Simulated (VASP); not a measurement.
# HBr (Cmc2_1) in VASP: further runs

Runs on HBr. Level: LDA. Tasks: single point.

Everything below comes from runs of VASP 6.6.1. Logs are shortened: lines on timing, memory, paths and dates and some standing lists are left out, and cuts for length are marked.

**1. The cell of the first run**

It takes space group Cmc2_1 (No. 36, orthorhombic). The conventional cell has a = 6.120 Å, b = 5.440 Å, c = 5.614 Å, α = 90.00°, β = 90.00°, γ = 90.00°. H (site symmetry m) has 1 Br at 1.38 Å within 1.8 Å. Br (site symmetry m) has 1 H at 1.38 Å within 1.8 Å.

**2. Single point, LDA**

INCAR

```
SYSTEM = HBr
PREC = Accurate
ENCUT = 520
EDIFF = 1E-7
ISMEAR = 0
SIGMA = 0.1
LREAL = .False.
LASPH = .True.
NELM = 100
ALGO = Normal
ISIF = 2
LWAVE = .False.
LCHARG = .True.
GGA = CA
LELF = .True.
LVHAR = .True.
NBANDS = 16
```

KPOINTS

```
regular mesh
0
Gamma
  4 4 4
  0 0 0
```

POSCAR

```
HBr
1.0
    3.0600000000     -2.7200000000      0.0000000000
    3.0600000000      2.7200000000      0.0000000000
    0.0000000000      0.0000000000      5.6140000000
H Br
2 2
Direct
    0.0750000000      0.9250000000      0.8210000000
    0.9250000000      0.0750000000      0.3210000000
    0.2500000000      0.7500000000      0.0000000000
    0.7500000000      0.2500000000      0.5000000000
```

Potentials or basis: VASP PAW LDA potentials, release 64 (H, Br).

Started as:

```console
cat potpaw_LDA.64/H/POTCAR potpaw_LDA.64/Br/POTCAR > POTCAR
mpirun -np 1 vasp_std > vasp.out
```

OUTCAR:

```text
SYSTEM = HBr
   PREC = Accurate
   ENCUT = 520
   EDIFF = 1E-7
   ISMEAR = 0
   LREAL = .False.
   LASPH = .True.
   NELM = 100
   ISIF = 2
   GGA = CA

 ion  position               nearest neighbor table
   1  0.075  0.925  0.821-   3 1.38
   2  0.925  0.075  0.321-   4 1.38
   3  0.250  0.750  0.000-   1 1.38
   4  0.750  0.250  0.500-   2 1.38

  LATTYP: Found a base centered orthorhombic cell.
 ALAT       =     5.4400000000
 B/A-ratio  =     1.1250000000
 C/A-ratio  =     1.0319852941

  Lattice vectors:

 A1 = (  -3.0600000000,  -2.7200000000,   0.0000000000)
 A2 = (   3.0600000000,  -2.7200000000,   0.0000000000)
 A3 = (   0.0000000000,   0.0000000000,   5.6140000000)

Analysis of symmetry for initial positions (statically):
=====================================================================
 Subroutine PRICEL returns:
 Original cell was already a primitive cell.

 Routine SETGRP: Setting up the symmetry group for a
 base centered orthorhombic supercell.

 Subroutine GETGRP returns: Found  4 space group operations
 (whereof  2 operations were pure point group operations)
 out of a pool of  8 trial point group operations.

The static configuration has the point symmetry C_1h.
 The point group associated with its full space group is C_2v.

Analysis of symmetry for dynamics (positions and initial velocities):
=====================================================================
 Subroutine PRICEL returns:
 Original cell was already a primitive cell.

 Routine SETGRP: Setting up the symmetry group for a
 base centered orthorhombic supercell.

 Subroutine GETGRP returns: Found  4 space group operations
 (whereof  2 operations were pure point group operations)
 out of a pool of  8 trial point group operations.

The dynamic configuration has the point symmetry C_1h.
 The point group associated with its full space group is C_2v.

 Subroutine INISYM returns: Found  4 space group operations
 (whereof  2 operations are pure point group operations),
 and found     1 'primitive' translations

----------------------------------------------------------------------------------------

                                     Primitive cell

  volume of cell :      93.4529

  direct lattice vectors                    reciprocal lattice vectors
     3.060000000 -2.720000000  0.000000000     0.163398693 -0.183823529  0.000000000
     3.060000000  2.720000000  0.000000000     0.163398693  0.183823529  0.000000000
     0.000000000  0.000000000  5.614000000     0.000000000  0.000000000  0.178126113

  length of vectors
     4.094142157  4.094142157  5.614000000     0.245947602  0.245947602  0.178126113

  position of ions in fractional coordinates (direct lattice)
     0.075000000  0.925000000  0.821000000
     0.925000000  0.075000000  0.321000000
     0.250000000  0.750000000  0.000000000
     0.750000000  0.250000000  0.500000000

  ion indices of the primitive-cell ions
   primitive index   ion index
                 1           1
                 2           2
                 3           3
                 4           4

----------------------------------------------------------------------------------------

 KPOINTS: regular mesh

Automatic generation of k-mesh.
 Grid dimensions read from file:
 generate k-points for:    4    4    4

 Generating k-lattice:

  Cartesian coordinates                     Fractional coordinates (reciprocal lattice)
     0.040849673 -0.045955882  0.000000000     0.250000000 -0.000000000  0.000000000
     0.040849673  0.045955882  0.000000000    -0.000000000  0.250000000  0.000000000
     0.000000000  0.000000000  0.044531528     0.000000000  0.000000000  0.250000000

  Length of vectors
     0.061486900  0.061486900  0.044531528

  Shift w.r.t. Gamma in fractional coordinates (k-lattice)
     0.000000000  0.000000000  0.000000000

 Subroutine IBZKPT returns following result:
 ===========================================

 Found     21 irreducible k-points:

 Following reciprocal coordinates:
            Coordinates               Weight
  0.000000  0.000000  0.000000      1.000000
  0.250000 -0.000000  0.000000      4.000000
  0.500000 -0.000000  0.000000      2.000000
  0.250000  0.250000  0.000000      2.000000
  0.500000  0.250000  0.000000      4.000000
 -0.250000  0.250000  0.000000      2.000000
[... 13 lines left out ...]
 -0.250000  0.250000  0.500000      2.000000
  0.500000  0.500000  0.500000      1.000000
   k-points           NKPTS =     21   k-points in BZ     NKDIM =     21   number of bands    NBANDS=     16
   number of dos      NEDOS =    301   number of ions     NIONS =      4
   total plane-waves  NPLWV =  37800
   dimension x,y,z NGX =    30 NGY =   30 NGZ =   42
   dimension x,y,z NGXF=    60 NGYF=   60 NGZF=   84
   ions per type =               2   2
   NGX,Y,Z   is equivalent  to a cutoff of  12.18, 12.18, 12.44 a.u.
   NGXF,Y,Z  is equivalent  to a cutoff of  24.36, 24.36, 24.87 a.u.
 SYSTEM =  HBr
   PREC   = accura    normal or accurate (medium, high low for compatibility)
   ISTART =      0    job   : 0-new  1-cont  2-samecut
   ICHARG =      2    charge: 1-file 2-atom 10-const
   ISPIN  =      1    spin polarized calculation?
   LNONCOLLINEAR =      F non collinear calculations
   LSORBIT =      F    spin-orbit coupling
   LASPH  =      T    aspherical Exc in radial PAW
   ENCUT  =  520.0 eV  38.22 Ry    6.18 a.u.   7.61  7.61 10.44*2*pi/ulx,y,z
   NELM   =    100;   NELMIN=  2; NELMDL= -5     # of ELM steps
   EDIFF  = 0.1E-06   stopping-criterion for ELM
   LREAL  =      F    real-space projection
   EDIFFG = 0.1E-05   stopping-criterion for IOM
   NSW    =      0    number of steps for IOM
   IBRION =     -1    ionic relax: 0-MD 1-quasi-New 2-CG
   NFREE  =      0    steps in history (QN), initial steepest desc. (CG)
   ISIF   =      2    stress and relaxation
   ISYM   =      2    0-nonsym 1-usesym 2-fastsym
   POTIM  = 0.5000    time-step for ionic-motion
   TEBEG  =    0.0;   TEEND  =   0.0 temperature during run
   PSTRESS=    0.0 pullay stress
   NELECT =      16.0000    total number of electrons
   NUPDOWN=      -1.0000    fix difference up-down
   EMIN   =  10.00;   EMAX   =-10.00  energy-range for DOS
   EFERMI =   0.00;   METHOD = LEGACY
   ISMEAR =     0;   SIGMA  =   0.10  broadening in eV -4-tet -1-fermi 0-gaus
   EFERMI_NEDOS =   21; number of points for ismear=-14 and -15
   IALGO  =     38    algorithm
   IMIX   =      4    mixing-type and parameters
     AMIX     =   0.40;   BMIX     =  1.00
     AMIX_MAG =   1.60;   BMIX_MAG =  1.00
  volume/ion in A,a.u.               =      23.36       157.66
  Fermi-wavevector in a.u.,A,eV,Ry     =   0.909042  1.717840 11.243273  0.826357
  Thomas-Fermi vector in A             =   2.033040
   LORBIT       =      0    0 simple, 1 ext, 2 COOP (PROOUT), +10 PAW based schemes
   GGA     = CA    functional components
   LHFCALC =     F    Hartree Fock is set to
   AEXX    =    0.0000 exact exchange contribution
   IVDW    =     0    specifies the selected vdW correction
   LEPSILON=     F    determine dielectric tensor
   LRPA    =     F    only Hartree local field effects (RPA)
 non-spin polarized calculation
 Gauss-broadening in eV      SIGMA  =   0.10
  energy-cutoff  :      520.00
  volume of cell :       93.45
 maximum number of plane-waves:      2537
   NGX = 15   NGY = 15   NGZ = 21

 number of electron      15.9999996 magnetization

 Free energy of the ion-electron system (eV)
  ---------------------------------------------------
  ext. energy  EPLUGINS =         0.00000000
  ---------------------------------------------------
  free energy    TOTEN  =       -11.87175826 eV

  energy without entropy =      -11.87175826  energy(sigma->0) =      -11.87175826

 E-fermi :  -1.6135     XC(G=0):  -7.6078

 val. band max:       -2.0628222858   @ k =   0.0000   0.0000   0.0000
 cond. band min:       2.2942709413   @ k =   0.0000   0.0000   0.0000
 fundamental gap:      4.3570932271
 Fermi energy:        -1.6135126876

 k-point     1 :       0.0000    0.0000    0.0000
  band No.  band energies     occupation
      1     -16.4086      2.00000
      2     -15.8537      2.00000
      3      -6.9501      2.00000
      4      -6.1408      2.00000
      5      -2.7393      2.00000
      6      -2.5996      2.00000
[... 8 lines left out ...]
     15       9.4777      0.00000
     16       9.8425      0.00000

 k-point     2 :       0.2500   -0.0000    0.0000
  band No.  band energies     occupation
      1     -16.3062      2.00000
      2     -15.8788      2.00000
      3      -6.8650      2.00000
      4      -6.2267      2.00000
      5      -3.1935      2.00000
      6      -3.0157      2.00000
[... 8 lines left out ...]
     15       8.9419      0.00000
     16       9.3840      0.00000

 k-point     3 :       0.5000   -0.0000    0.0000
  band No.  band energies     occupation
      1     -16.1645      2.00000
      2     -15.9421      2.00000
      3      -6.7961      2.00000
      4      -6.3027      2.00000
      5      -3.6114      2.00000
      6      -3.4118      2.00000
[... 8 lines left out ...]
     15       8.3710      0.00000
     16       8.8054      0.00000

 k-point     4 :       0.2500    0.2500    0.0000
  band No.  band energies     occupation
      1     -16.2617      2.00000
      2     -15.8430      2.00000
      3      -6.7646      2.00000
      4      -6.4152      2.00000
      5      -3.2419      2.00000
      6      -2.8726      2.00000
[... 8 lines left out ...]
     15       8.9710      0.00000
     16      10.1373      0.00000
[... 267 lines left out ...]
 k-point    19 :       0.5000    0.2500    0.5000
  band No.  band energies     occupation
      1     -16.0107      2.00000
      2     -16.0107      2.00000
      3      -6.6685      2.00000
      4      -6.6685      2.00000
      5      -3.3875      2.00000
      6      -3.3875      2.00000
[... 8 lines left out ...]
     15       9.2325      0.00000
     16       9.2325      0.00000

 k-point    20 :      -0.2500    0.2500    0.5000
  band No.  band energies     occupation
      1     -16.0515      2.00000
      2     -16.0515      2.00000
      3      -6.6930      2.00000
      4      -6.6930      2.00000
      5      -2.9485      2.00000
      6      -2.9485      2.00000
[... 8 lines left out ...]
     15       9.3733      0.00000
     16       9.3733      0.00000

 k-point    21 :       0.5000    0.5000    0.5000
  band No.  band energies     occupation
      1     -15.9706      2.00000
      2     -15.9706      2.00000
      3      -6.6040      2.00000
      4      -6.6040      2.00000
      5      -3.4650      2.00000
      6      -3.4650      2.00000
[... 8 lines left out ...]
     15       8.8817      0.00000
     16       8.8817      0.00000

------------------------ aborting loop because EDIFF is reached ----------------------------------------

  FORCE on cell =-STRESS in cart. coord.  units (eV):
  Direction    XX          YY          ZZ          XY          YZ          ZX
  --------------------------------------------------------------------------------------
  -------------------------------------------------------------------------------------
  Total       -0.4561456      1.6356648      1.8318428      0.0000000      0.0000000      0.0000000
  in kB       -7.8202620     28.0422047     31.4055236      0.0000000      0.0000000      0.0000000
  external PRESSURE =      17.2091554 kB  Pullay stress =       0.0000000 kB

 VOLUME and BASIS-vectors are now :
 -----------------------------------------------------------------------------
  energy-cutoff  :      520.00
  volume of cell :       93.45
      direct lattice vectors                 reciprocal lattice vectors
     3.060000000 -2.720000000  0.000000000     0.163398693 -0.183823529  0.000000000
     3.060000000  2.720000000  0.000000000     0.163398693  0.183823529  0.000000000
     0.000000000  0.000000000  5.614000000     0.000000000  0.000000000  0.178126113

 POSITION                                       TOTAL-FORCE (eV/Angst)
 -----------------------------------------------------------------------------------
      3.06000      2.31200      4.60909         0.000000      1.316850     -1.372366
      3.06000     -2.31200      1.80209         0.000000     -1.316850     -1.372366
      3.06000      1.36000      0.00000         0.000000     -1.220789      1.372366
      3.06000     -1.36000      2.80700         0.000000      1.220789      1.372366
 -----------------------------------------------------------------------------------
    total drift:                               -0.000000      0.000000     -0.000294

  FREE ENERGIE OF THE ION-ELECTRON SYSTEM (eV)
  ---------------------------------------------------
  free  energy   TOTEN  =       -11.8717582627 eV

  energy  without entropy=      -11.8717582627  energy(sigma->0) =      -11.87175826
```

It took 22 s on 1 thread of Intel Xeon Platinum 8259CL at 2.50GHz (Skylake/Cascade Lake), shared host; peak memory 0.17 GiB.

Results:

```
Free energy            : -11.8718 eV
Pressure               : 1.7 GPa
Largest force          : 1.902 eV/Å
Band gap on the k mesh : 4.36 eV, direct
```

Forces in eV/Å, atoms in the order of the input:
```
H    0.000  1.317 -1.372
H    0.000 -1.317 -1.372
Br   0.000 -1.221  1.372
Br   0.000  1.221  1.372
```

Levels at points of the mesh, in eV from the valence-band top:
```csv
k point,band 4,band 5,band 6,band 7,band 8,band 9,band 10,band 11,band 12,band 13
"(0.00, 0.00, 0.00)",-4.08,-0.68,-0.54,-0.47,0.00,4.36,6.14,6.64,7.83,9.61
"(0.50, 0.00, 0.00)",-4.24,-1.55,-1.35,-0.51,-0.44,6.76,6.85,8.32,8.39,8.76
"(0.50, 0.50, 0.00)",-4.52,-1.99,-1.10,-0.82,-0.66,5.24,5.26,6.48,7.62,11.54
"(0.00, 0.00, 0.50)",-4.40,-0.93,-0.93,-0.28,-0.28,6.63,6.63,7.73,7.73,8.93
"(0.50, 0.00, 0.50)",-4.68,-1.16,-1.16,-0.32,-0.32,5.63,5.63,8.34,8.34,10.26
"(0.50, 0.50, 0.50)",-4.54,-1.40,-1.40,-1.20,-1.20,6.52,6.52,8.19,8.19,9.43
```

Caveat: forces of over 1 eV/Å act on the atoms, so gaps and moduli don't describe the material at rest. A hybrid or GW would open this gap; LDA tends to underestimate it.

**3. Single point, LDA**

This run uses another cell than the first one, of 18.72 Å³/atom, 0.801 times its volume.

INCAR

```
PREC     = Accurate       # precision mode
ENCUT    = 520            # plane-wave cutoff, eV
EDIFF    = 1E-6           # SCF threshold, eV
ISMEAR   = 0              # smearing method
SIGMA    = 0.01           # smearing width, eV
LREAL    = False          # projectors in reciprocal space
LASPH    = True           # aspherical terms in the spheres
NELM     = 80             # most SCF steps
ALGO     = Normal         # electronic algorithm
ISIF     = 2              # what is computed and relaxed
LWAVE    = False          # write WAVECAR
LCHARG   = False          # write CHGCAR
NBANDS   = 16             # bands
```

KPOINTS

```
regular mesh
0
Gamma
  6 6 6
```

POSCAR

```
HBr
1.0
    2.9821900549     -2.4905302199      0.0000000000
    2.9821900549      2.4905302199      0.0000000000
    0.0000000000      0.0000000000      5.0398964628
H Br
2 2
Direct
    0.0331355310      0.9668644690      0.8033649875
    0.9668644690      0.0331355310      0.3033649875
    0.2488898217      0.7511101783      0.0176350125
    0.7511101783      0.2488898217      0.5176350125
```

Potentials or basis: VASP PAW LDA potentials, release 64 (H, Br).

Started as:

```console
cat potpaw_LDA.64/H/POTCAR potpaw_LDA.64/Br/POTCAR > POTCAR
mpirun -np 1 vasp_std > vasp.out
```

Run time: 38 s. Hardware: 1 thread of Intel Xeon Platinum 8259CL at 2.50GHz (Skylake/Cascade Lake), shared host; peak memory 0.18 GiB.

Results (log left out):

```
Free energy            : -12.1854 eV
Pressure               : 0.0 GPa
Largest force          : 0.019 eV/Å
Band gap on the k mesh : 4.30 eV, indirect (least direct gap 4.41 eV)
```

Forces on the atoms (eV/Å):
```
H    0.000  0.011 -0.012
H    0.000 -0.011 -0.012
Br   0.000 -0.015  0.012
Br   0.000  0.015  0.012
```

Stress tensor (GPa, compression positive):
```
-0.05  0.00  0.00
 0.00  0.03  0.00
 0.00  0.00  0.03
```

Levels at points of the mesh, in eV from the valence-band top:
| k point | band 6 | band 7 | band 8 | band 9 | band 10 | band 11 |
| --- | --- | --- | --- | --- | --- | --- |
| (0.00, 0.00, 0.00) | -0.52 | -0.46 | 0.00 | 4.41 | 5.08 | 5.82 |
| (0.50, 0.00, 0.00) | -1.76 | -0.88 | -0.68 | 6.60 | 7.32 | 8.29 |
| (0.50, 0.50, 0.00) | -1.10 | -1.00 | -0.75 | 4.30 | 4.62 | 5.83 |
| (0.00, 0.00, 0.50) | -1.50 | -0.34 | -0.34 | 7.11 | 7.11 | 7.60 |
| (0.50, 0.00, 0.50) | -1.09 | -0.40 | -0.40 | 5.06 | 5.06 | 7.66 |
| (0.50, 0.50, 0.50) | -2.02 | -1.80 | -1.80 | 6.59 | 6.59 | 8.33 |
